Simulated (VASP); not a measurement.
# Shielding tensors and field gradients of Na2SO4, part 3 of 3

Wanted: the shieldings and field gradients at the nuclei of Na2SO4. The cell has space group Cmcm. The start is a cell from a database of measured crystal structures.

VASP 6.6.1, plane waves and PAW; the level of theory is named at each step.

So far. Step 2 (Ground state): The cell has a gap of 4.72 eV on this mesh and a pressure of -8.1 GPa, which holds the misfit of the given cell and coordinates with this functional, and any error of cutoff, mesh and data sets. Forces of up to 1.9 eV/Å remain in these settings, so the given coordinates are far from this level's minimum.

The database entry behind the starting cell is an old determination (1940), so it need not match the best structure at ambient conditions.

## 3. Shielding tensors (continued)

Level of this step: chemical shifts by linear response (GIPAW), LDA; plane waves and PAW (S, Na_pv, O) (VASP).

Parts of OUTCAR (step 3):

```text
 Found     21 irreducible k-points:

   k-points           NKPTS =     21   k-points in BZ     NKDIM =     21   number of bands    NBANDS=     58

   NELECT =      88.0000    total number of electrons

  Total       -7.7802956     -9.5901108    -12.1212004      0.0000000      0.0000000      0.0000000
  in kB      -71.5513756    -88.1953150   -111.4724429      0.0000000      0.0000000      0.0000000
  external PRESSURE =     -90.4063778 kB  Pullay stress =       0.0000000 kB

 POSITION                                       TOTAL-FORCE (eV/Angst)
 -----------------------------------------------------------------------------------
      2.79500     -3.09871      5.23500         0.000000      0.408688     -0.000000
      2.79500      3.09871      1.74500         0.000000     -0.408688     -0.000000
      2.79500      0.00000      3.49000         0.000000     -0.000000     -0.000000
      2.79500      0.00000      0.00000         0.000000     -0.000000     -0.000000
      2.79500      2.81295      5.23500         0.000000     -0.005384     -0.000000
      2.79500     -2.81295      1.74500         0.000000      0.005384     -0.000000
      2.79500      2.23250      2.98744         0.000000      1.143671     -1.835969
      2.79500     -2.23250      6.47744         0.000000     -1.143671     -1.835969
      2.79500     -2.23250      3.99256         0.000000     -1.143671      1.835969
      2.79500      2.23250      0.50256         0.000000      1.143671      1.835969
      1.22980     -0.47329      1.74500        -1.186169     -0.881948     -0.000000
      4.36020      0.47329      5.23500         1.186169      0.881948     -0.000000
      1.22980      0.47329      5.23500        -1.186169      0.881948     -0.000000
      4.36020     -0.47329      1.74500         1.186169     -0.881948     -0.000000
 -----------------------------------------------------------------------------------
    total drift:                                0.000000     -0.000000     -0.000000

 Electric field gradients after diagonalization (V/A^2)
 (convention: |V_zz| > |V_xx| > |V_yy|)
----------------------------------------------------------------------
 ion       V_xx      V_yy      V_zz     asymmetry (V_yy - V_xx)/ V_zz
----------------------------------------------------------------------
   1       2.049     0.398    -2.447       0.675
   2       2.049     0.398    -2.447       0.675
   3       3.208     2.976    -6.185       0.038
   4       3.208     2.976    -6.185       0.038
   5      10.886     2.320   -13.206       0.649
   6      10.886     2.320   -13.206       0.649
   7     -74.671   -67.685   142.356       0.049
   8     -74.671   -67.685   142.356       0.049
   9     -74.671   -67.685   142.356       0.049
  10     -74.671   -67.685   142.356       0.049
  11     -74.969   -63.807   138.776       0.080
  12     -74.969   -63.807   138.776       0.080
  13     -74.969   -63.807   138.776       0.080
  14     -74.969   -63.807   138.776       0.080
----------------------------------------------------------------------

  ORBITAL MAGNETIC SUSCEPTIBILITY, excluding core contribution
 -------------------------------------------------------------
  Approximate magnetic susceptibility, pGv (10^-6 cm^3/mole)
     1        -85.385431          0.000000          0.000000
     2          0.000000        -84.805182          0.000000
     3          0.000000         -0.000000        -84.794680
 -------------------------------------------------------------
  Approximate magnetic susceptibility, vGv (10^-6 cm^3/mole)
     1        -79.446312          0.000000          0.000000
     2          0.000000        -78.663456         -0.000000
     3          0.000000          0.000000        -78.965234

  CSA tensor (J. Mason, Solid State Nucl. Magn. Reson. 2, 285 (1993))
  for chemical shielding  (including the isotropic core contribution)

  BDIR labels direction of applied magnetic field (i.e. B0)
  For BDIR==1, B0 along x-axis, etc.
  Induced field listed along cartesian directions for each BDIR
 ------------------------------------------------------------------------------------------
                 EXCLUDING G=0 CONTRIBUTION              INCLUDING G=0 CONTRIBUTION
 ------------------------------------------------------------------------------------------
  ion  BDIR            X           Y           Z                X           Y           Z
          (   iso_shield        span        skew ) (   iso_shield        span        skew )
 ------------------------------------------------------------------------------------------
    1     1      63.8498      0.0000      0.0000          71.3774      0.0000      0.0000
          2       0.0000     78.1009      0.0000           0.0000     85.5822     -0.0000
          3       0.0000     -0.0000    102.1228           0.0000     -0.0000    109.6033
          (      81.3578     38.2731      0.2553 ) (      88.8543     38.2259      0.2568 )

    2     1      63.8498      0.0000      0.0000          71.3774      0.0000      0.0000
          2       0.0000     78.1009      0.0000           0.0000     85.5822     -0.0000
          3       0.0000     -0.0000    102.1228           0.0000     -0.0000    109.6033
          (      81.3578     38.2731      0.2553 ) (      88.8543     38.2259      0.2568 )

    3     1     528.8825      0.0000      0.0000         536.4102      0.0000      0.0000
          2       0.0000    541.0273      3.4627           0.0000    548.5086      3.4627
          3       0.0000     -2.0870    532.2948           0.0000     -2.0870    539.7753
          (     534.0682     12.1986      0.4494 ) (     541.5647     12.1523      0.4550 )

    4     1     528.8825      0.0000      0.0000         536.4102      0.0000      0.0000
          2       0.0000    541.0273     -3.4627           0.0000    548.5086     -3.4627
          3       0.0000      2.0870    532.2948           0.0000      2.0870    539.7753
          (     534.0682     12.1986      0.4494 ) (     541.5647     12.1523      0.4550 )

    5     1     528.6772     -0.0000      0.0000         536.2049     -0.0000      0.0000
          2       0.0000    546.6056      0.0000           0.0000    554.0869     -0.0000
          3       0.0000     -0.0000    570.7265           0.0000     -0.0000    578.2070
          (     548.6698     42.0492      0.1473 ) (     556.1663     42.0021      0.1485 )

    6     1     528.6772     -0.0000      0.0000         536.2049     -0.0000      0.0000
          2       0.0000    546.6056      0.0000           0.0000    554.0869     -0.0000
          3       0.0000     -0.0000    570.7265           0.0000     -0.0000    578.2070
          (     548.6698     42.0492      0.1473 ) (     556.1663     42.0021      0.1485 )

    7     1      -2.2420      0.0000      0.0000           5.2857      0.0000      0.0000
          2       0.0000     32.8848    -59.4465           0.0000     40.3661    -59.4465
          3       0.0000    -58.8413     92.1800           0.0000    -58.8413     99.6604
          (      40.9409    132.3176      0.9791 ) (      48.4374    132.3172      0.9784 )

    8     1      -2.2420     -0.0000      0.0000           5.2857     -0.0000      0.0000
          2       0.0000     32.8848     59.4465           0.0000     40.3661     59.4465
          3       0.0000     58.8413     92.1800           0.0000     58.8413     99.6604
          (      40.9409    132.3176      0.9791 ) (      48.4374    132.3172      0.9784 )

    9     1      -2.2420      0.0000      0.0000           5.2857      0.0000      0.0000
          2       0.0000     32.8848    -59.4465           0.0000     40.3661    -59.4465
          3       0.0000    -58.8413     92.1800           0.0000    -58.8413     99.6604
          (      40.9409    132.3176      0.9791 ) (      48.4374    132.3172      0.9784 )

   10     1      -2.2420     -0.0000      0.0000           5.2857     -0.0000      0.0000
          2       0.0000     32.8848     59.4465           0.0000     40.3661     59.4465
          3       0.0000     58.8413     92.1800           0.0000     58.8413     99.6604
          (      40.9409    132.3176      0.9791 ) (      48.4374    132.3172      0.9784 )

   11     1     100.1067     68.9082     -0.0000         107.6344     68.9082     -0.0000
          2      72.2972     53.2333      0.0000          72.2972     60.7146      0.0000
          3      -0.0000      0.0000     -3.0770          -0.0000      0.0000      4.4035
          (      50.0877    154.1380      0.9305 ) (      57.5842    154.1693      0.9303 )

   12     1     100.1067     68.9082     -0.0000         107.6344     68.9082     -0.0000
          2      72.2972     53.2333      0.0000          72.2972     60.7146      0.0000
          3      -0.0000      0.0000     -3.0770          -0.0000      0.0000      4.4035
          (      50.0877    154.1380      0.9305 ) (      57.5842    154.1693      0.9303 )

   13     1     100.1067    -68.9082      0.0000         107.6344    -68.9082      0.0000
          2     -72.2972     53.2333     -0.0000         -72.2972     60.7146     -0.0000
          3       0.0000     -0.0000     -3.0770           0.0000     -0.0000      4.4035
          (      50.0877    154.1380      0.9305 ) (      57.5842    154.1693      0.9303 )

   14     1     100.1067    -68.9082      0.0000         107.6344    -68.9082      0.0000
          2     -72.2972     53.2333     -0.0000         -72.2972     60.7146     -0.0000
          3       0.0000     -0.0000     -3.0770           0.0000     -0.0000      4.4035
          (      50.0877    154.1380      0.9305 ) (      57.5842    154.1693      0.9303 )
 ------------------------------------------------------------------------------------------

[... 7 parts as in an earlier step ...]

[... 2 further parts left out ...]
```

The atoms bear forces, and field gradients depend strongly on their positions.

This step gave:

| Item | Value |
| --- | --- |
| free energy (TOTEN) | -86.9165 eV |
| Fermi energy | 0.6451 eV |
| pressure | -9.041 GPa |
| gap on the k-mesh | 4.721 eV |
| least direct gap on the k-mesh | 4.927 eV |

Valence and core; the G = 0 term is that of a spherical sample. NMR shielding, by row:

| atom | isotropic shielding (ppm) | span (ppm) | skew | isotropic shielding without the G = 0 term (ppm) |
| --- | --- | --- | --- | --- |
| S1 | 88.85 | 38.23 | 0.2568 | 81.36 |
| S2 | 88.85 | 38.23 | 0.2568 | 81.36 |
| Na3 | 541.6 | 12.15 | 0.455 | 534.1 |
| Na4 | 541.6 | 12.15 | 0.455 | 534.1 |
| Na5 | 556.2 | 42 | 0.1485 | 548.7 |
| Na6 | 556.2 | 42 | 0.1485 | 548.7 |
| O7 | 48.44 | 132.3 | 0.9784 | 40.94 |
| O8 | 48.44 | 132.3 | 0.9784 | 40.94 |
| O9 | 48.44 | 132.3 | 0.9784 | 40.94 |
| O10 | 48.44 | 132.3 | 0.9784 | 40.94 |
| O11 | 57.58 | 154.2 | 0.9303 | 50.09 |
| O12 | 57.58 | 154.2 | 0.9303 | 50.09 |
| O13 | 57.58 | 154.2 | 0.9303 | 50.09 |
| O14 | 57.58 | 154.2 | 0.9303 | 50.09 |

Ordered as |Vzz| ≥ |Vxx| ≥ |Vyy|, the program's way. Electric field gradients, by row:

| atom | Vxx (V/Å²) | Vyy (V/Å²) | Vzz (V/Å²) | asymmetry |
| --- | --- | --- | --- | --- |
| S1 | 2.049 | 0.398 | -2.447 | 0.675 |
| S2 | 2.049 | 0.398 | -2.447 | 0.675 |
| Na3 | 3.208 | 2.976 | -6.185 | 0.038 |
| Na4 | 3.208 | 2.976 | -6.185 | 0.038 |
| Na5 | 10.89 | 2.32 | -13.21 | 0.649 |
| Na6 | 10.89 | 2.32 | -13.21 | 0.649 |
| O7 | -74.67 | -67.69 | 142.4 | 0.049 |
| O8 | -74.67 | -67.69 | 142.4 | 0.049 |
| O9 | -74.67 | -67.69 | 142.4 | 0.049 |
| O10 | -74.67 | -67.69 | 142.4 | 0.049 |
| O11 | -74.97 | -63.81 | 138.8 | 0.08 |
| O12 | -74.97 | -63.81 | 138.8 | 0.08 |
| O13 | -74.97 | -63.81 | 138.8 | 0.08 |
| O14 | -74.97 | -63.81 | 138.8 | 0.08 |

## 4. Summary of results

```yaml
s_isotropic_shielding: 88.9 ppm
na_isotropic_shielding: 541.6, 556.2 ppm
o_isotropic_shielding: 48.4, 57.6 ppm
```

At LDA the isotropic shieldings are S 88.9 ppm; Na 541.6, 556.2 ppm; O 48.4, 57.6 ppm. The widest tensor is that of O11, with a span (largest less smallest principal value) of 154 ppm. The largest field gradient is Vzz = 142 V/Å² at O7. Shifts were not obtained, since a shift is the shielding of a reference compound, computed alike, less these values; differences between sites of one element need no reference, and the more shielded site has the lower shift. The G = 0 term is the part set by the sample's shape, taken here for a sphere. No finer mesh was run, so convergence in it isn't shown. The cell has space group Cmcm. The given cell is kept, although it stands at -9.0 GPa at LDA and ENCUT = 520 eV, which holds the mismatch of the given cell with this functional, any error of the entry itself and any basis-set error. The atoms weren't relaxed and carry forces of up to 2.2 eV/Å at LDA in the first shielding run, so the numbers belong to the given coordinates, and a relaxation would change them. So large a force or stress means that the given cell is far from the equilibrium of this level, whether by faulty coordinates, another magnetic state or phase, or the functional; the values can't be taken for those of the compound at rest.

Measured cost of the runs behind these results (VASP, LDA, Na2SO4, 14 atoms, cutoff 520 eV), all on 8 MPI ranks of AMD EPYC 7R43 (Zen 3), shared host:

| run | k-mesh | wall time |
| --- | --- | --- |
| SCF | 4×4×3 | 44 s |
| NMR shieldings and field gradients | 4×4×4 | 32 min |

[Lines on the potential files, build, host, timing and source positions are cut from VASP's logs without a mark.]

[Logs are printed without paths, hosts, clocks, repeated set-up lines and the standing remarks that a program may print on its own settings, such as how far it seeks lower states.]

[Hosts, paths, dates, database ids (printed as entryN), source tags and the programs' standing remarks are cut or masked in the printed files.]
